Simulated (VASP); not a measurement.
# Zr2AlN (P6_3/mmc) in VASP: single point with r2SCAN

Aim: the single point of Zr2AlN with r2SCAN.

Everything below comes from runs of VASP 6.6.1. Logs are shortened: lines on timing, memory, paths and dates and some standing lists are left out, and cuts for length are marked.

## Step 1: The cell of the first run

Symmetry: P6_3/mmc, No. 194, hexagonal system. Conventional cell: a = 3.262 Å, b = 3.262 Å, c = 14.428 Å, α = 90.00°, β = 90.00°, γ = 120.00°. Within 3.0 Å of Zr (site symmetry 3m) lie 3 N at 2.28 Å and 3 Al at 2.99 Å. Within 3.9 Å of Al (site symmetry -6m2) lie 6 Zr at 2.99 Å and 6 Al at 3.26 Å. N (site symmetry -3m) has 6 Zr at 2.28 Å within 3.0 Å.

## Step 2: Single point, r2SCAN

File POSCAR:

```
Zr2AlN
1.0
    3.2622418072      0.0000000000      0.0000000000
   -1.6311209036      2.8251842783      0.0000000000
    0.0000000000      0.0000000000     14.4279100000
Zr Al N
4 2 2
Direct
    0.6666666700      0.3333333300      0.5890770000
    0.3333333300      0.6666666700      0.0890770000
    0.3333333300      0.6666666700      0.4109230000
    0.6666666700      0.3333333300      0.9109230000
    0.6666666700      0.3333333300      0.2500000000
    0.3333333300      0.6666666700      0.7500000000
    0.0000000000      0.0000000000      0.5000000000
    0.0000000000      0.0000000000      0.0000000000
```

File INCAR.step1:

```
SYSTEM = Zr2AlN
PREC = Accurate
ENCUT = 520
ISMEAR = 0
SIGMA = 0.1
LREAL = .False.
LASPH = .True.
NELM = 80
NBANDS = 42
GGA = PE
ALGO = Normal
EDIFF = 1E-4
LWAVE = .True.
LCHARG = .False.
```

File INCAR.step2:

```
SYSTEM = Zr2AlN
PREC = Accurate
ENCUT = 520
EDIFF = 1E-7
ISMEAR = 0
SIGMA = 0.1
LREAL = .False.
LASPH = .True.
NELM = 80
ALGO = Normal
ISIF = 2
LWAVE = .False.
LCHARG = .True.
METAGGA = R2SCAN
LMIXTAU = .True.
LELF = .True.
LVHAR = .True.
NBANDS = 42
ISTART = 1
```

File KPOINTS:

```
Automatic mesh
0
Gamma
  6 6 2
  0 0 0
```

Potentials or basis: VASP PAW PBE potentials, release 64 (Zr_sv, Al, N).

Run with:

```bash
$ cat potpaw_PBE.64/Zr_sv/POTCAR potpaw_PBE.64/Al/POTCAR potpaw_PBE.64/N/POTCAR > POTCAR
$ cp INCAR.step1 INCAR
$ mpirun -np 1 vasp_std > vasp.out
$ cp INCAR.step2 INCAR
$ mpirun -np 1 vasp_std > vasp.out
```

OUTCAR:

```text
SYSTEM = Zr2AlN
   PREC = Accurate
   ENCUT = 520
   EDIFF = 1E-7
   ISMEAR = 0
   LREAL = .False.
   LASPH = .True.
   NELM = 80
   ISIF = 2
   METAGGA = R2SCAN
   ISTART = 1

 ion  position               nearest neighbor table
   1  0.667  0.333  0.589-   7 2.28   7 2.28   7 2.28   6 2.99   6 2.99   6 2.99   3 3.19   3 3.19
                             3 3.19
   2  0.333  0.667  0.089-   8 2.28   8 2.28   8 2.28   5 2.99   5 2.99   5 2.99   4 3.19   4 3.19
                             4 3.19
   3  0.333  0.667  0.411-   7 2.28   7 2.28   7 2.28   5 2.99   5 2.99   5 2.99   1 3.19   1 3.19
                             1 3.19
   4  0.667  0.333  0.911-   8 2.28   8 2.28   8 2.28   6 2.99   6 2.99   6 2.99   2 3.19   2 3.19
                             2 3.19
   5  0.667  0.333  0.250-   2 2.99   3 2.99   2 2.99   3 2.99   2 2.99   3 2.99
   6  0.333  0.667  0.750-   1 2.99   4 2.99   1 2.99   4 2.99   1 2.99   4 2.99
   7  0.000  0.000  0.500-   1 2.28   3 2.28   3 2.28   1 2.28   1 2.28   3 2.28
   8  0.000  0.000  0.000-   2 2.28   4 2.28   2 2.28   4 2.28   4 2.28   2 2.28

  LATTYP: Found a hexagonal cell.
 ALAT       =     3.2622418072
 C/A-ratio  =     4.4226979031

  Lattice vectors:

 A1 = (   3.2622418072,   0.0000000000,   0.0000000000)
 A2 = (  -1.6311209036,   2.8251842783,   0.0000000000)
 A3 = (   0.0000000000,   0.0000000000,  14.4279100000)

Analysis of symmetry for initial positions (statically):
=====================================================================
 Subroutine PRICEL returns:
 Original cell was already a primitive cell.

 Routine SETGRP: Setting up the symmetry group for a
 hexagonal supercell.

 Subroutine GETGRP returns: Found 24 space group operations
 (whereof 12 operations were pure point group operations)
 out of a pool of 24 trial point group operations.

The static configuration has the point symmetry D_3d.
 The point group associated with its full space group is D_6h.

Analysis of symmetry for dynamics (positions and initial velocities):
=====================================================================
 Subroutine PRICEL returns:
 Original cell was already a primitive cell.

 Routine SETGRP: Setting up the symmetry group for a
 hexagonal supercell.

 Subroutine GETGRP returns: Found 24 space group operations
 (whereof 12 operations were pure point group operations)
 out of a pool of 24 trial point group operations.

The dynamic configuration has the point symmetry D_3d.
 The point group associated with its full space group is D_6h.

 Subroutine INISYM returns: Found 24 space group operations
 (whereof 12 operations are pure point group operations),
[... 105 lines left out ...]
   POTIM  = 0.5000    time-step for ionic-motion
   TEBEG  =    0.0;   TEEND  =   0.0 temperature during run
   PSTRESS=    0.0 pullay stress
   NELECT =      64.0000    total number of electrons
   NUPDOWN=      -1.0000    fix difference up-down
   EMIN   =  10.00;   EMAX   =-10.00  energy-range for DOS
   EFERMI =   0.00;   METHOD = LEGACY
   ISMEAR =     0;   SIGMA  =   0.10  broadening in eV -4-tet -1-fermi 0-gaus
   EFERMI_NEDOS =   21; number of points for ismear=-14 and -15
   IALGO  =     38    algorithm
   IMIX   =      4    mixing-type and parameters
     AMIX     =   0.40;   BMIX     =  1.00
     AMIX_MAG =   1.60;   BMIX_MAG =  1.00
  volume/ion in A,a.u.               =      16.62       112.17
  Fermi-wavevector in a.u.,A,eV,Ry     =   1.282959  2.424441 22.394962  1.645983
  Thomas-Fermi vector in A             =   2.415240
   LORBIT       =      0    0 simple, 1 ext, 2 COOP (PROOUT), +10 PAW based schemes
   METAGGA = R2SCAN    functional components
   LHFCALC =     F    Hartree Fock is set to
   AEXX    =    0.0000 exact exchange contribution
   IVDW    =     0    specifies the selected vdW correction
   LEPSILON=     F    determine dielectric tensor
   LRPA    =     F    only Hartree local field effects (RPA)
 non-spin polarized calculation
 Gauss-broadening in eV      SIGMA  =   0.10
  energy-cutoff  :      520.00
  volume of cell :      132.97
 maximum number of plane-waves:      3642
   NGX = 13   NGY = 13   NGZ = 53

 number of electron      64.0000002 magnetization

 Free energy of the ion-electron system (eV)
  ---------------------------------------------------
  ext. energy  EPLUGINS =         0.00000000
  ---------------------------------------------------
  free energy    TOTEN  =      -132.49104198 eV

  energy without entropy =     -132.47100125  energy(sigma->0) =     -132.48102162

 E-fermi :   9.1295     XC(G=0): -11.9920

 val. band max:        9.0631442222   @ k =   0.3333   0.1667   0.0000
 cond. band min:       9.1334029234   @ k =   0.1667   0.0000   0.5000
 fundamental gap:      0.0702587013
 Fermi energy:         9.1294595093

 k-point     1 :       0.0000    0.0000    0.0000
  band No.  band energies     occupation
      1     -41.6178      2.00000
      2     -41.6176      2.00000
      3     -41.5272      2.00000
      4     -41.5269      2.00000
      5     -19.4642      2.00000
      6     -19.4546      2.00000
[... 619 lines left out ...]
     41      12.6137      0.00000
     42      12.6137      0.00000

------------------------ aborting loop because EDIFF is reached ----------------------------------------

  FORCE on cell =-STRESS in cart. coord.  units (eV):
  Direction    XX          YY          ZZ          XY          YZ          ZX
  --------------------------------------------------------------------------------------
  -------------------------------------------------------------------------------------
  Total       -1.8817624     -1.8817624     -1.8057080     -0.0000000      0.0000000     -0.0000000
  in kB      -22.6730014    -22.6730014    -21.7566360     -0.0000000      0.0000000     -0.0000000
  external PRESSURE =     -22.3675462 kB  Pullay stress =       0.0000000 kB

 VOLUME and BASIS-vectors are now :
 -----------------------------------------------------------------------------
  energy-cutoff  :      520.00
  volume of cell :      132.97
      direct lattice vectors                 reciprocal lattice vectors
     3.262241807  0.000000000  0.000000000     0.306537669  0.176979606  0.000000000
    -1.631120904  2.825184278  0.000000000     0.000000000  0.353959212  0.000000000
     0.000000000  0.000000000 14.427910000     0.000000000  0.000000000  0.069310108

 POSITION                                       TOTAL-FORCE (eV/Angst)
 -----------------------------------------------------------------------------------
      1.63112      0.94173      8.49915        -0.000000      0.000000     -0.178085
     -0.00000      1.88346      1.28519         0.000000     -0.000000     -0.178085
     -0.00000      1.88346      5.92876         0.000000     -0.000000      0.178085
      1.63112      0.94173     13.14272        -0.000000      0.000000      0.178085
      1.63112      0.94173      3.60698         0.000000     -0.000000      0.000000
     -0.00000      1.88346     10.82093         0.000000     -0.000000      0.000000
      0.00000      0.00000      7.21396         0.000000     -0.000000      0.000000
      0.00000      0.00000      0.00000         0.000000     -0.000000      0.000000
 -----------------------------------------------------------------------------------
    total drift:                               -0.000024      0.000014     -0.000000

  FREE ENERGIE OF THE ION-ELECTRON SYSTEM (eV)
  ---------------------------------------------------
  free  energy   TOTEN  =      -132.4910419840 eV

  energy  without entropy=     -132.4710012512  energy(sigma->0) =     -132.48102162
```

OUTCAR.step1:

```text
SYSTEM = Zr2AlN
   PREC = Accurate
   ENCUT = 520
   ISMEAR = 0
   LREAL = .False.
   LASPH = .True.
[... 868 lines left out ...]
     -0.00000      1.88346     10.82093        -0.000000     -0.000000      0.000000
      0.00000      0.00000      7.21396         0.000000      0.000000      0.000000
      0.00000      0.00000      0.00000        -0.000000      0.000000      0.000000
 -----------------------------------------------------------------------------------
    total drift:                               -0.000024      0.000014     -0.000000

  FREE ENERGIE OF THE ION-ELECTRON SYSTEM (eV)
  ---------------------------------------------------
  free  energy   TOTEN  =       -67.1219059988 eV

  energy  without entropy=      -67.0985922088  energy(sigma->0) =      -67.11024910
```

Wall time 4.4 min (1 thread of Intel Xeon Platinum 8488C (Sapphire Rapids), shared host); peak memory 0.28 GiB.

Results:

```yaml
Free_energy: -132.4910 eV
Pressure: -2.2 GPa
Largest_force: 0.178 eV/Å
Band_gap_on_the_k_mesh: zero (bands 32 and 33 overlap by 1.40 eV)
```

Forces on the atoms (eV/Å):
```
Zr   0.000  0.000 -0.178
Zr   0.000  0.000 -0.178
Zr   0.000  0.000  0.178
Zr   0.000  0.000  0.178
Al   0.000  0.000  0.000
Al   0.000  0.000  0.000
N    0.000  0.000  0.000
N    0.000  0.000  0.000
```

Stress tensor (GPa, compression positive):
```
-2.27  0.00  0.00
 0.00 -2.27  0.00
 0.00  0.00 -2.18
```

Caveat: the k points lie up to 0.37 Å⁻¹ apart, too coarse for converged energies and pressures of a metal; the PAW data sets were made with another functional, which shifts forces and pressure a little.
